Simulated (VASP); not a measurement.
# SmCu (Pm-3m) in VASP: notebook, part 6 of 19

VASP 6.6.1. The steps go on from the part before.

## (58) Equation of state, PBE, collinear spin, ferromagnetic start, 21.18 Å³/atom

File INCAR:

```
SYSTEM = SmCu
ADDGRID  = .False.      
ALGO     = Normal         ! electronic algorithm
EDIFF    = 1E-4           ! SCF threshold, eV
ENCUT    = 460            ! plane-wave cutoff, eV
GGA      = PE             ! functional
ISIF     = 2              ! what is computed and relaxed
ISMEAR   = 1              ! smearing method
ISPIN    = 2              ! spin polarisation
LASPH    = .True.         ! aspherical terms in the spheres
LCHARG   = .False.        ! write CHGCAR
LMAXMIX  = 6              ! l up to which the mixer works
LORBIT   = 11             ! projections on sites
LREAL    = .False.        ! projectors in reciprocal space
LWAVE    = .False.        ! write WAVECAR
MAGMOM   = 5 0.6          ! initial moments
NELM     = 100            ! most SCF steps
PREC     = Accurate       ! precision mode
SIGMA    = 0.15           ! smearing width, eV
```

File KPOINTS:

```
k-points
0
Gamma
  5 5 5
  0 0 0
```

File POSCAR:

```
SmCu
1.0
    3.4860015387      0.0000000000      0.0000000000
    0.0000000000      3.4860015387      0.0000000000
    0.0000000000      0.0000000000      3.4860015387
Sm Cu
1 1
Direct
    0.5000000000      0.5000000000      0.5000000000
    0.0000000000      0.0000000000      0.0000000000
```

On the command line:

```
$ cat potpaw_PBE.64/Sm_3/POTCAR potpaw_PBE.64/Cu_pv/POTCAR > POTCAR
$ mpirun -np 1 vasp_std > vasp.out
```

Wall time 24 s (1 thread of AMD EPYC 7R43 (Zen 3), shared host); peak memory 0.11 GiB.

The run converged, but some of its settings lie outside the range that counts as converged, so its numbers aren't taken as properties of the crystal.

What came out:

```
Free energy                                           : -8.7305 eV
Pressure                                              : 5.9 GPa
Band gap on the k mesh                                : none (metal or under the smearing width)
Net moment                                            : -0.01 μB per cell
Valence electrons inside the program's atomic spheres : Sm 9.08; Cu 15.34
```

Caveat: the k mesh is coarse (spacing up to 0.36 Å⁻¹), so the values aren't converged; the cutoff is under 1.25 times the usual one of these potentials, so pressure, stress and relaxed cells hold a basis-set (Pulay) error; the magnetic or orbital state may not be the lowest; spin-orbit coupling is left out, which moves the levels of the heavy elements; the 4f electrons are frozen in the core as for a trivalent ion, so they carry no moment and show no levels.

## (59) Equation of state, PBE, collinear spin, ferromagnetic start, 22.49 Å³/atom

INCAR is that of step 58.

KPOINTS is that of step 58.

File POSCAR:

```
SmCu
1.0
    3.5564447913      0.0000000000      0.0000000000
    0.0000000000      3.5564447913      0.0000000000
    0.0000000000      0.0000000000      3.5564447913
Sm Cu
1 1
Direct
    0.5000000000      0.5000000000      0.5000000000
    0.0000000000      0.0000000000      0.0000000000
```

On the command line:

```
$ cat potpaw_PBE.64/Sm_3/POTCAR potpaw_PBE.64/Cu_pv/POTCAR > POTCAR
$ mpirun -np 1 vasp_std > vasp.out
```

It took 23 s on 1 thread of AMD EPYC 7R43 (Zen 3), shared host; peak memory 0.13 GiB.

The run converged, but some of its settings lie outside the range that counts as converged, so its numbers aren't taken as properties of the crystal.

Results:

```
Free energy                                           : -8.7651 eV
Pressure                                              : 0.9 GPa
Band gap on the k mesh                                : none (metal or under the smearing width)
Net moment                                            : 0.00 μB per cell
Valence electrons inside the program's atomic spheres : Sm 9.01; Cu 15.32
```

Caveat: the cutoff is under 1.25 times the usual one of these potentials, so pressure, stress and relaxed cells hold a basis-set (Pulay) error; the magnetic or orbital state may not be the lowest; spin-orbit coupling is left out, which moves the levels of the heavy elements; the 4f electrons are frozen in the core as for a trivalent ion, so they carry no moment and show no levels.

## (60) Equation of state, PBE, collinear spin, ferromagnetic start, 21.18 Å³/atom

Changes to INCAR since step 59:

```diff
@@ -3,3 +3,3 @@
 ALGO     = Normal         ! electronic algorithm
-EDIFF    = 1E-4           ! SCF threshold, eV
+EDIFF    = 1E-5           ! SCF threshold, eV
 ENCUT    = 460            ! plane-wave cutoff, eV
```

KPOINTS is that of step 59.

File POSCAR:

```
SmCu
1.0
    3.4860015387      0.0000000000      0.0000000000
    0.0000000000      3.4860015387      0.0000000000
    0.0000000000      0.0000000000      3.4860015387
Sm Cu
1 1
Direct
    0.5000000000      0.5000000000      0.5000000000
    0.0000000000      0.0000000000      0.0000000000
```

Potentials or basis: VASP PAW PBE potentials, release 64 (Sm_3, Cu_pv), 4f in core.

On the command line:

```
$ cat potpaw_PBE.64/Sm_3/POTCAR potpaw_PBE.64/Cu_pv/POTCAR > POTCAR
$ mpirun -np 1 vasp_std > vasp.out
```

Wall time 20 s (1 thread of AMD EPYC 7R43 (Zen 3), shared host); peak memory 0.12 GiB.

The run converged, but some of its settings lie outside the range that counts as converged, so its numbers aren't taken as properties of the crystal.

Results:

```yaml
Free_energy: -8.7306 eV
Pressure: 4.3 GPa
Band_gap_on_the_k_mesh: none (metal or under the smearing width)
Net_moment: 0.00 μB per cell
Valence_electrons_inside_the_program's_atomic_spheres: Sm 9.08; Cu 15.34
```

Caveat: the k mesh is coarse (spacing up to 0.36 Å⁻¹), so the values aren't converged; the cutoff is under 1.25 times the usual one of these potentials, so pressure, stress and relaxed cells hold a basis-set (Pulay) error; the magnetic or orbital state may not be the lowest; spin-orbit coupling is left out, which moves the levels of the heavy elements; the 4f electrons are frozen in the core as for a trivalent ion, so they carry no moment and show no levels.

## (61) Equation of state, PBE, collinear spin, ferromagnetic start, 22.49 Å³/atom

INCAR is that of step 60.

KPOINTS is that of step 60.

File POSCAR:

```
SmCu
1.0
    3.5564447913      0.0000000000      0.0000000000
    0.0000000000      3.5564447913      0.0000000000
    0.0000000000      0.0000000000      3.5564447913
Sm Cu
1 1
Direct
    0.5000000000      0.5000000000      0.5000000000
    0.0000000000      0.0000000000      0.0000000000
```

On the command line:

```
$ cat potpaw_PBE.64/Sm_3/POTCAR potpaw_PBE.64/Cu_pv/POTCAR > POTCAR
$ mpirun -np 1 vasp_std > vasp.out
```

Run time: 25 s. Hardware: 1 thread of AMD EPYC 7R43 (Zen 3), shared host; peak memory 0.14 GiB.

These settings aren't checked as converged: the numbers below hold their error.

Results:

- Free energy: -8.7651 eV
- Pressure: -0.2 GPa
- Band gap on the k mesh: none (metal or under the smearing width)
- Net moment: 0.00 μB per cell
- Valence electrons inside the program's atomic spheres: Sm 9.01; Cu 15.32

Caveat: the cutoff is under 1.25 times the usual one of these potentials, so pressure, stress and relaxed cells hold a basis-set (Pulay) error; the magnetic or orbital state may not be the lowest; spin-orbit coupling is left out, which moves the levels of the heavy elements; the 4f electrons are frozen in the core as for a trivalent ion, so they carry no moment and show no levels.

## (62) Equation of state, PBE, collinear spin, ferromagnetic start, 21.18 Å³/atom

Changes to INCAR since step 61:

```diff
@@ -1,5 +1,5 @@
 SYSTEM = SmCu
-ADDGRID  = .False.      
+ADDGRID  = .True.       
 ALGO     = Normal         ! electronic algorithm
-EDIFF    = 1E-5           ! SCF threshold, eV
+EDIFF    = 1E-6           ! SCF threshold, eV
 ENCUT    = 460            ! plane-wave cutoff, eV
```

KPOINTS is that of step 61.

File POSCAR:

```
SmCu
1.0
    3.4860015387      0.0000000000      0.0000000000
    0.0000000000      3.4860015387      0.0000000000
    0.0000000000      0.0000000000      3.4860015387
Sm Cu
1 1
Direct
    0.5000000000      0.5000000000      0.5000000000
    0.0000000000      0.0000000000      0.0000000000
```

On the command line:

```
$ cat potpaw_PBE.64/Sm_3/POTCAR potpaw_PBE.64/Cu_pv/POTCAR > POTCAR
$ mpirun -np 1 vasp_std > vasp.out
```

Run time: 33 s. Hardware: 1 thread of AMD EPYC 7R43 (Zen 3), shared host; peak memory 0.18 GiB.

The run converged, but some of its settings lie outside the range that counts as converged, so its numbers aren't taken as properties of the crystal.

What came out:

```
Free energy                                           : -8.7303 eV
Pressure                                              : 4.2 GPa
Band gap on the k mesh                                : none (metal or under the smearing width)
Net moment                                            : 0.00 μB per cell
Valence electrons inside the program's atomic spheres : Sm 9.08; Cu 15.34
```

Caveat: the k mesh is coarse (spacing up to 0.36 Å⁻¹), so the values aren't converged; the cutoff is under 1.25 times the usual one of these potentials, so pressure, stress and relaxed cells hold a basis-set (Pulay) error; the magnetic or orbital state may not be the lowest; spin-orbit coupling is left out, which moves the levels of the heavy elements; the 4f electrons are frozen in the core as for a trivalent ion, so they carry no moment and show no levels.

## (63) Equation of state, PBE, collinear spin, ferromagnetic start, 22.49 Å³/atom

INCAR is that of step 62.

KPOINTS is that of step 62.

File POSCAR:

```
SmCu
1.0
    3.5564447913      0.0000000000      0.0000000000
    0.0000000000      3.5564447913      0.0000000000
    0.0000000000      0.0000000000      3.5564447913
Sm Cu
1 1
Direct
    0.5000000000      0.5000000000      0.5000000000
    0.0000000000      0.0000000000      0.0000000000
```

Potentials or basis: VASP PAW PBE potentials, release 64 (Sm_3, Cu_pv), 4f in core.

On the command line:

```
$ cat potpaw_PBE.64/Sm_3/POTCAR potpaw_PBE.64/Cu_pv/POTCAR > POTCAR
$ mpirun -np 1 vasp_std > vasp.out
```

Run time: 44 s. Hardware: 1 thread of AMD EPYC 7R43 (Zen 3), shared host; peak memory 0.23 GiB.

The run converged, but some of its settings lie outside the range that counts as converged, so its numbers aren't taken as properties of the crystal.

Results:

```
Free energy                                           : -8.7650 eV
Pressure                                              : -0.1 GPa
Band gap on the k mesh                                : none (metal or under the smearing width)
Net moment                                            : 0.00 μB per cell
Valence electrons inside the program's atomic spheres : Sm 9.01; Cu 15.32
```

Caveat: the cutoff is under 1.25 times the usual one of these potentials, so pressure, stress and relaxed cells hold a basis-set (Pulay) error; the magnetic or orbital state may not be the lowest; spin-orbit coupling is left out, which moves the levels of the heavy elements; the 4f electrons are frozen in the core as for a trivalent ion, so they carry no moment and show no levels.

## (64) Equation of state, PBE, collinear spin, ferromagnetic start, 21.18 Å³/atom

Changes to INCAR since step 63:

```diff
@@ -1,3 +1,3 @@
 SYSTEM = SmCu
-ADDGRID  = .True.       
+ADDGRID  = .False.      
 ALGO     = Normal         ! electronic algorithm
@@ -9,3 +9,3 @@
 ISPIN    = 2              ! spin polarisation
-LASPH    = .True.         ! aspherical terms in the spheres
+LASPH    = .False.        ! aspherical terms in the spheres
 LCHARG   = .False.        ! write CHGCAR
```

KPOINTS is that of step 63.

File POSCAR:

```
SmCu
1.0
    3.4860015387      0.0000000000      0.0000000000
    0.0000000000      3.4860015387      0.0000000000
    0.0000000000      0.0000000000      3.4860015387
Sm Cu
1 1
Direct
    0.5000000000      0.5000000000      0.5000000000
    0.0000000000      0.0000000000      0.0000000000
```

On the command line:

```
$ cat potpaw_PBE.64/Sm_3/POTCAR potpaw_PBE.64/Cu_pv/POTCAR > POTCAR
$ mpirun -np 1 vasp_std > vasp.out
```

Run time: 17 s. Hardware: 1 thread of AMD EPYC 7R43 (Zen 3), shared host; peak memory 0.12 GiB.

These settings aren't checked as converged: the numbers below hold their error.

Results:

- Free energy: -8.7304 eV
- Pressure: 4.3 GPa
- Band gap on the k mesh: none (metal or under the smearing width)
- Net moment: 0.00 μB per cell
- Valence electrons inside the program's atomic spheres: Sm 9.08; Cu 15.34

Caveat: the k mesh is coarse (spacing up to 0.36 Å⁻¹), so the values aren't converged; the cutoff is under 1.25 times the usual one of these potentials, so pressure, stress and relaxed cells hold a basis-set (Pulay) error; the magnetic or orbital state may not be the lowest; spin-orbit coupling is left out, which moves the levels of the heavy elements; the 4f electrons are frozen in the core as for a trivalent ion, so they carry no moment and show no levels.

## (65) Equation of state, PBE, collinear spin, ferromagnetic start, 22.49 Å³/atom

INCAR is that of step 64.

KPOINTS is that of step 64.

File POSCAR:

```
SmCu
1.0
    3.5564447913      0.0000000000      0.0000000000
    0.0000000000      3.5564447913      0.0000000000
    0.0000000000      0.0000000000      3.5564447913
Sm Cu
1 1
Direct
    0.5000000000      0.5000000000      0.5000000000
    0.0000000000      0.0000000000      0.0000000000
```

On the command line:

```
$ cat potpaw_PBE.64/Sm_3/POTCAR potpaw_PBE.64/Cu_pv/POTCAR > POTCAR
$ mpirun -np 1 vasp_std > vasp.out
```

Run time: 23 s. Hardware: 1 thread of AMD EPYC 7R43 (Zen 3), shared host; peak memory 0.14 GiB.

These settings aren't checked as converged: the numbers below hold their error.

What came out:

```yaml
Free_energy: -8.7650 eV
Pressure: -0.1 GPa
Band_gap_on_the_k_mesh: none (metal or under the smearing width)
Net_moment: 0.00 μB per cell
Valence_electrons_inside_the_program's_atomic_spheres: Sm 9.01; Cu 15.32
```

Caveat: the cutoff is under 1.25 times the usual one of these potentials, so pressure, stress and relaxed cells hold a basis-set (Pulay) error; the magnetic or orbital state may not be the lowest; spin-orbit coupling is left out, which moves the levels of the heavy elements; the 4f electrons are frozen in the core as for a trivalent ion, so they carry no moment and show no levels.

## (66) Equation of state, PBE, collinear spin, ferromagnetic start, 21.18 Å³/atom

File INCAR:

```
SYSTEM = SmCu
ADDGRID  = .False.      
ALGO     = Normal         ! electronic algorithm
EDIFF    = 1E-4           ! SCF threshold, eV
ENCUT    = 460            ! plane-wave cutoff, eV
GGA      = PE             ! functional
ISIF     = 2              ! what is computed and relaxed
ISMEAR   = 1              ! smearing method
ISPIN    = 2              ! spin polarisation
LASPH    = .True.         ! aspherical terms in the spheres
LCHARG   = .False.        ! write CHGCAR
LMAXMIX  = 6              ! l up to which the mixer works
LORBIT   = 11             ! projections on sites
LREAL    = Auto         
LWAVE    = .False.        ! write WAVECAR
MAGMOM   = 5 0.6          ! initial moments
NELM     = 100            ! most SCF steps
PREC     = Normal         ! precision mode
SIGMA    = 0.15           ! smearing width, eV
```

KPOINTS is that of step 65.

File POSCAR:

```
SmCu
1.0
    3.4860015387      0.0000000000      0.0000000000
    0.0000000000      3.4860015387      0.0000000000
    0.0000000000      0.0000000000      3.4860015387
Sm Cu
1 1
Direct
    0.5000000000      0.5000000000      0.5000000000
    0.0000000000      0.0000000000      0.0000000000
```

Potentials or basis: VASP PAW PBE potentials, release 64 (Sm_3, Cu_pv), 4f in core.

On the command line:

```
$ cat potpaw_PBE.64/Sm_3/POTCAR potpaw_PBE.64/Cu_pv/POTCAR > POTCAR
$ mpirun -np 1 vasp_std > vasp.out
```

It took 13 s on 1 thread of AMD EPYC 7R43 (Zen 3), shared host; peak memory 0.1 GiB.

These settings aren't checked as converged: the numbers below hold their error.

What came out:

- Free energy: -8.7309 eV
- Pressure: 5.9 GPa
- Band gap on the k mesh: none (metal or under the smearing width)
- Net moment: -0.01 μB per cell
- Valence electrons inside the program's atomic spheres: Sm 9.08; Cu 15.34

Caveat: the k mesh is coarse (spacing up to 0.36 Å⁻¹), so the values aren't converged; the cutoff is under 1.25 times the usual one of these potentials, so pressure, stress and relaxed cells hold a basis-set (Pulay) error; the magnetic or orbital state may not be the lowest; spin-orbit coupling is left out, which moves the levels of the heavy elements; the 4f electrons are frozen in the core as for a trivalent ion, so they carry no moment and show no levels.

## (67) Equation of state, PBE, collinear spin, ferromagnetic start, 22.49 Å³/atom

INCAR is that of step 66.

KPOINTS is that of step 66.

File POSCAR:

```
SmCu
1.0
    3.5564447913      0.0000000000      0.0000000000
    0.0000000000      3.5564447913      0.0000000000
    0.0000000000      0.0000000000      3.5564447913
Sm Cu
1 1
Direct
    0.5000000000      0.5000000000      0.5000000000
    0.0000000000      0.0000000000      0.0000000000
```

On the command line:

```
$ cat potpaw_PBE.64/Sm_3/POTCAR potpaw_PBE.64/Cu_pv/POTCAR > POTCAR
$ mpirun -np 1 vasp_std > vasp.out
```

Run time: 15 s. Hardware: 1 thread of AMD EPYC 7R43 (Zen 3), shared host; peak memory 0.1 GiB.

These settings aren't checked as converged: the numbers below hold their error.

What came out:

```
Free energy                                           : -8.7670 eV
Pressure                                              : 0.9 GPa
Band gap on the k mesh                                : none (metal or under the smearing width)
Net moment                                            : 0.00 μB per cell
Valence electrons inside the program's atomic spheres : Sm 9.01; Cu 15.32
```

Caveat: the cutoff is under 1.25 times the usual one of these potentials, so pressure, stress and relaxed cells hold a basis-set (Pulay) error; the magnetic or orbital state may not be the lowest; spin-orbit coupling is left out, which moves the levels of the heavy elements; the 4f electrons are frozen in the core as for a trivalent ion, so they carry no moment and show no levels.

## (68) Equation of state, PBE, collinear spin, ferromagnetic start, 21.18 Å³/atom

File INCAR:

```
SYSTEM = SmCu
ADDGRID  = .False.      
ALGO     = Normal         ! electronic algorithm
EDIFF    = 1E-6           ! SCF threshold, eV
ENCUT    = 340            ! plane-wave cutoff, eV
GGA      = PE             ! functional
ISIF     = 2              ! what is computed and relaxed
ISMEAR   = 1              ! smearing method
ISPIN    = 2              ! spin polarisation
LASPH    = .True.         ! aspherical terms in the spheres
LCHARG   = .False.        ! write CHGCAR
LMAXMIX  = 6              ! l up to which the mixer works
LORBIT   = 11             ! projections on sites
LREAL    = .False.        ! projectors in reciprocal space
LWAVE    = .False.        ! write WAVECAR
MAGMOM   = 5 0.6          ! initial moments
NELM     = 100            ! most SCF steps
PREC     = Accurate       ! precision mode
SIGMA    = 0.15           ! smearing width, eV
```

File KPOINTS:

```
k-points
0
Gamma
  6 6 6
  0 0 0
```

File POSCAR:

```
SmCu
1.0
    3.4860015387      0.0000000000      0.0000000000
    0.0000000000      3.4860015387      0.0000000000
    0.0000000000      0.0000000000      3.4860015387
Sm Cu
1 1
Direct
    0.5000000000      0.5000000000      0.5000000000
    0.0000000000      0.0000000000      0.0000000000
```

On the command line:

```
$ cat potpaw_PBE.64/Sm_3/POTCAR potpaw_PBE.64/Cu_pv/POTCAR > POTCAR
$ mpirun -np 1 vasp_std > vasp.out
```

Wall time 30 s (1 thread of AMD EPYC 7R43 (Zen 3), shared host); peak memory 0.12 GiB.

The run converged, but a check on its numbers failed (symmetry, net force, bounds or a known fault of this set-up), so they aren't taken as properties of the crystal.

Caveat: the cutoff lies under the usual one of these potentials, so the numbers hold a large basis-set error; the magnetic or orbital state may not be the lowest; spin-orbit coupling is left out, which moves the levels of the heavy elements; the 4f electrons are frozen in the core as for a trivalent ion, so they carry no moment and show no levels.

## (69) Equation of state, PBE, collinear spin, ferromagnetic start, 22.49 Å³/atom

INCAR is that of step 68.

KPOINTS is that of step 68.

File POSCAR:

```
SmCu
1.0
    3.5564447913      0.0000000000      0.0000000000
    0.0000000000      3.5564447913      0.0000000000
    0.0000000000      0.0000000000      3.5564447913
Sm Cu
1 1
Direct
    0.5000000000      0.5000000000      0.5000000000
    0.0000000000      0.0000000000      0.0000000000
```

Potentials or basis: VASP PAW PBE potentials, release 64 (Sm_3, Cu_pv), 4f in core.

On the command line:

```
$ cat potpaw_PBE.64/Sm_3/POTCAR potpaw_PBE.64/Cu_pv/POTCAR > POTCAR
$ mpirun -np 1 vasp_std > vasp.out
```

Wall time 39 s (1 thread of AMD EPYC 7R43 (Zen 3), shared host); peak memory 0.12 GiB.

The run converged, but a check on its numbers failed (symmetry, net force, bounds or a known fault of this set-up), so they aren't taken as properties of the crystal.

Caveat: the cutoff lies under the usual one of these potentials, so the numbers hold a large basis-set error; the magnetic or orbital state may not be the lowest; spin-orbit coupling is left out, which moves the levels of the heavy elements; the 4f electrons are frozen in the core as for a trivalent ion, so they carry no moment and show no levels.

(Continued in part 7 of 19.)
